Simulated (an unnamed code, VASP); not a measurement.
**Cross-check of VO2 between VASP and the unnamed code**

Wanted: the spread between two codes on one cell, functional and k mesh. The cell comes out of the VASP series on this material, whose earlier steps may have relaxed, scaled or displaced it; both programs get it as it stands.

Method: plane waves, with VASP 6.6.1 beside it; zone-centre phonons at LDA, DFT+U, in the unnamed code.

**1. Set-up**

Symmetry: P4_2/mnm, No. 136, tetragonal system. Conventional cell: a = 4.436 Å, b = 4.436 Å, c = 2.979 Å, α = 90.00°, β = 90.00°, γ = 90.00°. V has 6 O at 1.88 to 1.95 Å nearest. Nearest to O lie 3 V at 1.88 to 1.95 Å. Farther neighbours and most contacts between anions are not listed. That group holds within 0.01 Å; judged at 0.001 Å it is P2_1/c (No. 14).

Coordinates:

```cif
data_structure
_symmetry_space_group_name_H-M 'P 1'
_symmetry_Int_Tables_number 1
_cell_length_a 5.3445
_cell_length_b 4.4350
_cell_length_c 5.3441
_cell_angle_alpha 90.000
_cell_angle_beta 112.236
_cell_angle_gamma 90.000
_cell_volume 117.25
loop_
_atom_site_label
_atom_site_type_symbol
_atom_site_fract_x
_atom_site_fract_y
_atom_site_fract_z
_atom_site_occupancy
V1 V 0.25006 0.99988 0.25000 1
V2 V 0.74994 0.49988 0.25000 1
V3 V 0.74994 0.00012 0.75000 1
V4 V 0.25006 0.50012 0.75000 1
O5 O 0.09972 0.79982 0.89999 1
O6 O 0.90028 0.29982 0.60001 1
O7 O 0.90028 0.20018 0.10001 1
O8 O 0.09972 0.70018 0.39999 1
O9 O 0.40021 0.29963 0.09974 1
O10 O 0.59979 0.79963 0.40026 1
O11 O 0.59979 0.70037 0.90026 1
O12 O 0.40021 0.20037 0.59974 1
```

**2. VASP: zone-centre phonons, LDA, DFT+U**

Second derivatives magnify differences that forces hide, and they need a tight electronic threshold.

Lines of VASP's logs that name or quote its potential files are left out.

Input file INCAR:

```
SYSTEM = VO2
PREC = Accurate
ENCUT = 520
EDIFF = 1E-08
NELM = 100
ISMEAR = 0
SIGMA = 0.05
LREAL = .FALSE.
ALGO = Normal
GGA = CA
NBANDS = 68
ISPIN = 2
MAGMOM = 1.051 1.051 1.051 1.051 -0.041 -0.041 -0.041 -0.041 -0.04 -0.04 -0.04 -0.04
LDAU = .TRUE.
LDAUTYPE = 2
LDAUL = 2 -1
LDAUU = 4 0
LDAUJ = 0 0
LDAUPRINT = 1
LASPH = .TRUE.
LMAXMIX = 4
LORBIT = 11
LWAVE = .FALSE.
LCHARG = .FALSE.
KPAR = 8
IBRION = 6
NFREE = 2
POTIM = 0.015
ISIF = 2
NSW = 1
```

Input file POSCAR:

```
VO2
1.0
    5.3424908931      0.0000000000      0.1480217490
    0.0000000000      4.4350195388      0.0000000000
   -2.1585484251      0.0000000000      4.8887732970
V O
4 8
Direct
    0.2500551738      0.9998796099      0.2499998730
    0.7499448262      0.4998796099      0.2500001270
    0.7499448262      0.0001203901      0.7500001270
    0.2500551738      0.5001203901      0.7499998730
    0.0997190749      0.7998236279      0.8999944217
    0.9002809251      0.2998236279      0.6000055783
    0.9002809251      0.2001763721      0.1000055783
    0.0997190749      0.7001763721      0.3999944217
    0.4002057609      0.2996336517      0.0997437883
    0.5997942391      0.7996336517      0.4002562117
    0.5997942391      0.7003663483      0.9002562117
    0.4002057609      0.2003663483      0.5997437883
```

Input file KPOINTS:

```
Automatic mesh
0
Gamma
4 5 4
0 0 0
```

The projector-augmented-wave data sets are V_sv and O (LDA family, release 64).

Launch:

```bash
$ mpirun -np 8 vasp_std
```

Numbers of over 12 decimals in the logs are rounded to 6 here.

What it wrote:

```text
[banner, memory and clock lines left out]
running    8 mpi-ranks, on    1 nodes
 distrk:  each k-point on    1 cores,    8 groups
 distr:  one band on    1 cores,    1 groups

 POSCAR found type information on POSCAR V O
 POSCAR found :  2 types and      12 ions
|                                                                             |
|           W    W    AA    RRRRR   N    N  II  N    N   GGGG   !!!           |
|           W    W   A  A   R    R  NN   N  II  NN   N  G    G  !!!           |
|           W    W  A    A  R    R  N N  N  II  N N  N  G       !!!           |
|           W WW W  AAAAAA  RRRRR   N  N N  II  N  N N  G  GGG   !            |
|           WW  WW  A    A  R   R   N   NN  II  N   NN  G    G                |
|           W    W  A    A  R    R  N    N  II  N    N   GGGG   !!!           |
|                                                                             |
|     For optimal performance we recommend to set                             |
|       NCORE = 2 up to number-of-cores-per-socket                            |
|     NCORE specifies how many cores store one orbital (NPAR=cpu/NCORE).      |
|     This setting can greatly improve the performance of VASP for DFT.       |
|     The default, NCORE=1 might be grossly inefficient on modern             |
|     multi-core architectures or massively parallel machines. Do your        |
|     Unfortunately you need to use the default for GW and RPA                |
|     calculations (for HF NCORE is supported but not extensively tested      |
|     yet).                                                                   |
|                                                                             |

 LDA part: xc-table for (Slater(with rela. corr.)+CA(PZ))
 , standard interpolation
 POSCAR, INCAR and KPOINTS ok, starting setup
 FFT: planning ... GRIDC
 FFT: planning ... GRID_SOFT
 FFT: planning ... GRID
 WAVECAR not read
 entering main loop
       N       E                     dE             d eps       ncg     rms          rms(c)
DAV:   1     0.144322819167E+04    0.14432E+04   -0.56083E+04  8192   0.162E+03
DAV:   2     0.148637891965E+02   -0.14284E+04   -0.13364E+04  8560   0.523E+02
DAV:   3    -0.130915849522E+03   -0.14578E+03   -0.14254E+03  8928   0.176E+02
DAV:   4    -0.134460995260E+03   -0.35451E+01   -0.35136E+01  9844   0.272E+01
DAV:   5    -0.134510518656E+03   -0.49523E-01   -0.49456E-01  9480   0.335E+00    0.670E+01
DAV:   6    -0.104637216800E+03    0.29873E+02   -0.16668E+02 10480   0.838E+01    0.307E+01
DAV:   7    -0.102799432157E+03    0.18378E+01   -0.62946E+01  9420   0.603E+01    0.297E+01
DAV:   8    -0.101199082533E+03    0.16003E+01   -0.54309E+00  8944   0.151E+01    0.130E+01
DAV:   9    -0.100670965179E+03    0.52812E+00   -0.15818E+00  9960   0.104E+01    0.305E+00
DAV:  10    -0.100756012822E+03   -0.85048E-01   -0.29172E-01  8352   0.329E+00    0.256E+00
DAV:  11    -0.100776302168E+03   -0.20289E-01   -0.37555E-02  8904   0.134E+00    0.688E-01
DAV:  12    -0.100775199904E+03    0.11023E-02   -0.14834E-02  8896   0.774E-01    0.257E-01
DAV:  13    -0.100774945856E+03    0.25405E-03   -0.76874E-04  8448   0.183E-01    0.154E-01
DAV:  14    -0.100775004622E+03   -0.58766E-04   -0.48042E-04  8280   0.110E-01    0.496E-02
DAV:  15    -0.100775022580E+03   -0.17957E-04   -0.52330E-05  8672   0.407E-02    0.275E-02
DAV:  16    -0.100775026098E+03   -0.35184E-05   -0.14433E-05  8236   0.257E-02    0.139E-02
DAV:  17    -0.100775030427E+03   -0.43291E-05   -0.98966E-06  9280   0.133E-02    0.964E-03
DAV:  18    -0.100775033838E+03   -0.34106E-05   -0.97484E-06  9052   0.110E-02    0.725E-03
DAV:  19    -0.100775038129E+03   -0.42916E-05   -0.32319E-05  9420   0.196E-02    0.721E-03
DAV:  20    -0.100775040234E+03   -0.21045E-05   -0.17745E-05  9620   0.150E-02    0.467E-03
DAV:  21    -0.100775040807E+03   -0.57280E-06   -0.82832E-06  9788   0.920E-03    0.334E-03
DAV:  22    -0.100775040968E+03   -0.16114E-06   -0.40225E-06  9484   0.633E-03    0.125E-03
DAV:  23    -0.100775040993E+03   -0.25415E-07   -0.30601E-07  7628   0.182E-03    0.949E-04
DAV:  24    -0.100775040995E+03   -0.14588E-08   -0.43528E-08  5256   0.106E-03
   1 F= -.10077504E+03 E0= -.10077504E+03  d E =-.225238E-22  mag=     4.0000
[...]
15 F= -.10077363E+03 E0= -.10077363E+03  d E =-.385199E-22  mag=     4.0000
[...]
16 F= -.10077360E+03 E0= -.10077360E+03  d E =-.111670E-21  mag=     4.0000
[...]
17 F= -.10077350E+03 E0= -.10077350E+03  d E =-.450359E-22  mag=     4.0000
[...]
18 F= -.10077357E+03 E0= -.10077357E+03  d E =-.363008E-22  mag=     4.0000
 Finite differences progress:
  Degree of freedom:   9/  9
  Displacement:        1/  2
  Total:              17/ 18
 bond charge predicted
       N       E                     dE             d eps       ncg     rms          rms(c)
DAV:   1    -0.100771976976E+03    0.15969E-02   -0.42721E+00 11424   0.735E+00    0.443E-01
DAV:   2    -0.100774279318E+03   -0.23023E-02   -0.40017E-02 12140   0.120E+00    0.511E-01
DAV:   3    -0.100773797987E+03    0.48133E-03   -0.16341E-03 12196   0.366E-01    0.274E-01
DAV:   4    -0.100773517033E+03    0.28095E-03   -0.13165E-03 12040   0.180E-01    0.783E-02
DAV:   5    -0.100773534212E+03   -0.17179E-04   -0.18979E-04 11940   0.729E-02    0.317E-02
DAV:   6    -0.100773532275E+03    0.19377E-05   -0.16411E-05 12716   0.230E-02    0.217E-02
DAV:   7    -0.100773536025E+03   -0.37507E-05   -0.24342E-05 13132   0.220E-02    0.117E-02
DAV:   8    -0.100773539559E+03   -0.35334E-05   -0.11385E-05 13520   0.130E-02    0.870E-03
DAV:   9    -0.100773541283E+03   -0.17246E-05   -0.33885E-06 13488   0.616E-03    0.776E-03
DAV:  10    -0.100773545581E+03   -0.42979E-05   -0.25077E-05 13176   0.148E-02    0.626E-03
DAV:  11    -0.100773551173E+03   -0.55916E-05   -0.11627E-04 13132   0.315E-02    0.416E-03
DAV:  12    -0.100773552563E+03   -0.13900E-05   -0.23042E-05 13724   0.138E-02    0.282E-03
DAV:  13    -0.100773552939E+03   -0.37628E-06   -0.45341E-06 13872   0.551E-03    0.187E-03
DAV:  14    -0.100773553073E+03   -0.13342E-06   -0.11892E-06 12060   0.303E-03    0.116E-03
DAV:  15    -0.100773553142E+03   -0.69123E-07   -0.10078E-06 12008   0.273E-03    0.810E-04
DAV:  16    -0.100773553175E+03   -0.33629E-07   -0.43646E-07 10620   0.180E-03    0.650E-04
DAV:  17    -0.100773553198E+03   -0.22745E-07   -0.12107E-07  8564   0.116E-03    0.468E-04
DAV:  18    -0.100773553212E+03   -0.13875E-07   -0.85963E-08  6928   0.964E-04    0.368E-04
DAV:  19    -0.100773553220E+03   -0.82855E-08   -0.79089E-08  6680   0.864E-04
  19 F= -.10077355E+03 E0= -.10077355E+03  d E =-.740644E-22  mag=     4.0000
 Finite differences progress:
  Degree of freedom:   9/  9
  Displacement:        2/  2
  Total:              18/ 18
```

[end of part 1 of 3]

[Lines on the potential files, build, host, timing and source positions are cut from VASP's logs without a mark.]

[Logs are printed without paths, hosts, clocks, repeated set-up lines and the standing remarks that a program may print on its own settings, such as how far it seeks lower states.]

[Hosts, paths, dates, database ids (printed as entryN), source tags and the programs' standing remarks are cut or masked in the printed files.]
